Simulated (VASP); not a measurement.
# TiZn3 (Pm-3m) in VASP: notebook, part 2 of 2

VASP 6.6.1. The steps go on from the part before.

### 3 Single point, r2SCAN

This run uses another cell than the first one, of 11.34 Å³/atom.

File POSCAR:

```
TiZn3
1.0
    3.5666219514      0.0000000000      0.0000000000
    0.0000000000      3.5666219514      0.0000000000
    0.0000000000      0.0000000000      3.5666219514
Ti Zn
1 3
Direct
    0.0000000000      0.0000000000      0.0000000000
    0.0000000000      0.5000000000      0.5000000000
    0.5000000000      0.0000000000      0.5000000000
    0.5000000000      0.5000000000      0.0000000000
```

File INCAR.step1:

```
  PREC = Accurate
  ENCUT = 520
  ISMEAR = 0
  SIGMA = 0.1
  LREAL = F
  LASPH = T
  NELM = 60
  NBANDS = 32
  GGA = PE
  ALGO = Normal
  EDIFF = 1E-4
  LWAVE = T
  LCHARG = F
```

File INCAR.step2:

```
  PREC = Accurate
  ENCUT = 520
  EDIFF = 1E-6
  ISMEAR = 0
  SIGMA = 0.1
  LREAL = F
  LASPH = T
  NELM = 60
  ALGO = Normal
  ISIF = 2
  LWAVE = F
  LCHARG = T
  METAGGA = R2SCAN
  LMIXTAU = T
  LELF = T
  LVHAR = T
  NBANDS = 32
  ISTART = 1
```

File KPOINTS:

```
regular mesh
0
Gamma
  12 12 12
```

Potentials or basis: VASP PAW PBE potentials, release 64 (Ti_sv, Zn).

Started as:

```bash
cat potpaw_PBE.64/Ti_sv/POTCAR potpaw_PBE.64/Zn/POTCAR > POTCAR
cp INCAR.step1 INCAR
mpirun -np 1 vasp_std > vasp.out
cp INCAR.step2 INCAR
mpirun -np 1 vasp_std > vasp.out
```

OUTCAR:

```text
PREC = Accurate
   ENCUT = 520
   EDIFF = 1E-6
   ISMEAR = 0
   LREAL = F
   LASPH = T
   NELM = 60
   ISIF = 2
   METAGGA = R2SCAN
   ISTART = 1

 ion  position               nearest neighbor table
   1  0.000  0.000  0.000-   2 2.52   3 2.52   4 2.52   2 2.52   3 2.52   2 2.52   4 2.52   2 2.52
                             3 2.52   4 2.52   3 2.52   4 2.52
   2  0.000  0.500  0.500-   1 2.52   3 2.52   4 2.52   1 2.52   4 2.52   1 2.52   3 2.52   1 2.52
                             3 2.52   4 2.52   4 2.52   3 2.52
   3  0.500  0.000  0.500-   1 2.52   2 2.52   4 2.52   1 2.52   4 2.52   2 2.52   4 2.52   4 2.52
                             1 2.52   2 2.52   1 2.52   2 2.52
   4  0.500  0.500  0.000-   1 2.52   2 2.52   3 2.52   2 2.52   3 2.52   1 2.52   3 2.52   3 2.52
                             1 2.52   2 2.52   2 2.52   1 2.52

  LATTYP: Found a simple cubic cell.
 ALAT       =     3.5666219514

  Lattice vectors:

 A1 = (   3.5666219514,   0.0000000000,   0.0000000000)
 A2 = (   0.0000000000,   3.5666219514,   0.0000000000)
 A3 = (   0.0000000000,   0.0000000000,   3.5666219514)

Analysis of symmetry for initial positions (statically):
=====================================================================
 Subroutine PRICEL returns:
 Original cell was already a primitive cell.

 Routine SETGRP: Setting up the symmetry group for a
 simple cubic supercell.

 Subroutine GETGRP returns: Found 48 space group operations
 (whereof 48 operations were pure point group operations)
 out of a pool of 48 trial point group operations.

The static configuration has the point symmetry O_h .

Analysis of symmetry for dynamics (positions and initial velocities):
=====================================================================
 Subroutine PRICEL returns:
 Original cell was already a primitive cell.

 Routine SETGRP: Setting up the symmetry group for a
 simple cubic supercell.

 Subroutine GETGRP returns: Found 48 space group operations
 (whereof 48 operations were pure point group operations)
 out of a pool of 48 trial point group operations.

The dynamic configuration has the point symmetry O_h .

 Subroutine INISYM returns: Found 48 space group operations
 (whereof 48 operations are pure point group operations),
 and found     1 'primitive' translations

----------------------------------------------------------------------------------------

                                     Primitive cell

  volume of cell :      45.3703

  direct lattice vectors                    reciprocal lattice vectors
     3.566621951  0.000000000  0.000000000     0.280377347  0.000000000  0.000000000
     0.000000000  3.566621951  0.000000000     0.000000000  0.280377347  0.000000000
     0.000000000  0.000000000  3.566621951     0.000000000  0.000000000  0.280377347

  length of vectors
     3.566621951  3.566621951  3.566621951     0.280377347  0.280377347  0.280377347

  position of ions in fractional coordinates (direct lattice)
     0.000000000  0.000000000  0.000000000
     0.000000000  0.500000000  0.500000000
     0.500000000  0.000000000  0.500000000
     0.500000000  0.500000000  0.000000000
[... 28 lines left out ...]

 Subroutine IBZKPT returns following result:
 ===========================================

 Found     84 irreducible k-points:

 Following reciprocal coordinates:
            Coordinates               Weight
  0.000000  0.000000  0.000000      1.000000
  0.083333  0.000000  0.000000      6.000000
  0.166667  0.000000  0.000000      6.000000
  0.250000  0.000000  0.000000      6.000000
  0.333333  0.000000  0.000000      6.000000
  0.416667  0.000000  0.000000      6.000000
[... 16 lines left out ...]
  0.333333  0.333333  0.000000     12.000000
  0.416667  0.333333  0.000000     24.000000
 [... further k-points ...]
   k-points           NKPTS =     84   k-points in BZ     NKDIM =     84   number of bands    NBANDS=     32
   number of dos      NEDOS =    301   number of ions     NIONS =      4
   total plane-waves  NPLWV =  21952
   dimension x,y,z NGX =    28 NGY =   28 NGZ =   28
   dimension x,y,z NGXF=    56 NGYF=   56 NGZF=   56
   ions per type =               1   3
   NGX,Y,Z   is equivalent  to a cutoff of  13.05, 13.05, 13.05 a.u.
   NGXF,Y,Z  is equivalent  to a cutoff of  26.10, 26.10, 26.10 a.u.
 SYSTEM =  unknown system
   PREC   = accura    normal or accurate (medium, high low for compatibility)
   ISTART =      1    job   : 0-new  1-cont  2-samecut
   ICHARG =      0    charge: 1-file 2-atom 10-const
   ISPIN  =      1    spin polarized calculation?
   LNONCOLLINEAR =      F non collinear calculations
   LSORBIT =      F    spin-orbit coupling
   LASPH  =      T    aspherical Exc in radial PAW
   ENCUT  =  520.0 eV  38.22 Ry    6.18 a.u.   6.63  6.63  6.63*2*pi/ulx,y,z
   NELM   =     60;   NELMIN=  2; NELMDL=  0     # of ELM steps
   EDIFF  = 0.1E-05   stopping-criterion for ELM
   LREAL  =      F    real-space projection
   EDIFFG = 0.1E-04   stopping-criterion for IOM
   NSW    =      0    number of steps for IOM
   IBRION =     -1    ionic relax: 0-MD 1-quasi-New 2-CG
   NFREE  =      0    steps in history (QN), initial steepest desc. (CG)
   ISIF   =      2    stress and relaxation
   ISYM   =      2    0-nonsym 1-usesym 2-fastsym
   POTIM  = 0.5000    time-step for ionic-motion
   TEBEG  =    0.0;   TEEND  =   0.0 temperature during run
   PSTRESS=    0.0 pullay stress
   NELECT =      48.0000    total number of electrons
   NUPDOWN=      -1.0000    fix difference up-down
   EMIN   =  10.00;   EMAX   =-10.00  energy-range for DOS
   EFERMI =   0.00;   METHOD = LEGACY
   ISMEAR =     0;   SIGMA  =   0.10  broadening in eV -4-tet -1-fermi 0-gaus
   EFERMI_NEDOS =   21; number of points for ismear=-14 and -15
   IALGO  =     38    algorithm
   IMIX   =      4    mixing-type and parameters
     AMIX     =   0.40;   BMIX     =  1.00
     AMIX_MAG =   1.60;   BMIX_MAG =  1.00
  volume/ion in A,a.u.               =      11.34        76.54
  Fermi-wavevector in a.u.,A,eV,Ry     =   1.668136  3.152320 37.860636  2.782678
  Thomas-Fermi vector in A             =   2.754036
   LORBIT       =      0    0 simple, 1 ext, 2 COOP (PROOUT), +10 PAW based schemes
   METAGGA = R2SCAN    functional components
   LHFCALC =     F    Hartree Fock is set to
   AEXX    =    0.0000 exact exchange contribution
   IVDW    =     0    specifies the selected vdW correction
   LEPSILON=     F    determine dielectric tensor
   LRPA    =     F    only Hartree local field effects (RPA)
 non-spin polarized calculation
 Gauss-broadening in eV      SIGMA  =   0.10
  energy-cutoff  :      520.00
  volume of cell :       45.37
 maximum number of plane-waves:      1240
 NGX is ok and might be reduce to    28
   NGX = 13   NGY = 13   NGZ = 13

 number of electron      48.0000000 magnetization

 Free energy of the ion-electron system (eV)
  ---------------------------------------------------
  ext. energy  EPLUGINS =         0.00000000
  ---------------------------------------------------
  free energy    TOTEN  =       -38.86507183 eV

  energy without entropy =      -38.85216040  energy(sigma->0) =      -38.85861612

 E-fermi :   6.7084     XC(G=0): -14.6202

 val. band max:        6.6932266285   @ k =   0.5000   0.5000   0.1667
 cond. band min:       6.7093853388   @ k =   0.1667   0.1667   0.0000
 fundamental gap:      0.0161587103
 Fermi energy:         6.7083934639

 k-point     1 :       0.0000    0.0000    0.0000
  band No.  band energies     occupation
      1     -51.7076      2.00000
      2     -27.0120      2.00000
      3     -27.0120      2.00000
      4     -27.0120      2.00000
      5      -4.8910      2.00000
      6      -2.3905      2.00000
[... 829 lines left out ...]
     31      15.9796      0.00000
     32      16.4402      0.00000

 [... further k-points ...]

------------------------ aborting loop because EDIFF is reached ----------------------------------------

  FORCE on cell =-STRESS in cart. coord.  units (eV):
  Direction    XX          YY          ZZ          XY          YZ          ZX
  --------------------------------------------------------------------------------------
  -------------------------------------------------------------------------------------
  Total       14.5513709     14.5513709     14.5513709     -0.0000000      0.0000000      0.0000000
  in kB      513.8581594    513.8581594    513.8581594     -0.0000000      0.0000000      0.0000000
  external PRESSURE =     513.8581594 kB  Pullay stress =       0.0000000 kB

 VOLUME and BASIS-vectors are now :
 -----------------------------------------------------------------------------
  energy-cutoff  :      520.00
  volume of cell :       45.37
      direct lattice vectors                 reciprocal lattice vectors
     3.566621951  0.000000000  0.000000000     0.280377347  0.000000000  0.000000000
     0.000000000  3.566621951  0.000000000     0.000000000  0.280377347  0.000000000
     0.000000000  0.000000000  3.566621951     0.000000000  0.000000000  0.280377347

 POSITION                                       TOTAL-FORCE (eV/Angst)
 -----------------------------------------------------------------------------------
      0.00000      0.00000      0.00000         0.000000      0.000000      0.000000
      0.00000      1.78331      1.78331         0.000000      0.000000      0.000000
      1.78331      0.00000      1.78331         0.000000      0.000000      0.000000
      1.78331      1.78331      0.00000         0.000000      0.000000      0.000000
 -----------------------------------------------------------------------------------
    total drift:                                0.000000      0.000000      0.000000

  FREE ENERGIE OF THE ION-ELECTRON SYSTEM (eV)
  ---------------------------------------------------
  free  energy   TOTEN  =       -38.8650718272 eV

  energy  without entropy=      -38.8521604035  energy(sigma->0) =      -38.85861612
```

It took 2.7 min on 1 thread of Intel Xeon 6975P-C (Granite Rapids), shared host; peak memory 0.23 GiB.

Results:

| Property | Result |
| --- | --- |
| Free energy | -38.8651 eV |
| Pressure | 51.4 GPa |
| Band gap on the k mesh | zero (bands 24 and 25 overlap by 2.72 eV) |

Caveat: the cell stands under pressure; the PAW data sets were made with another functional, which shifts forces and pressure a little.
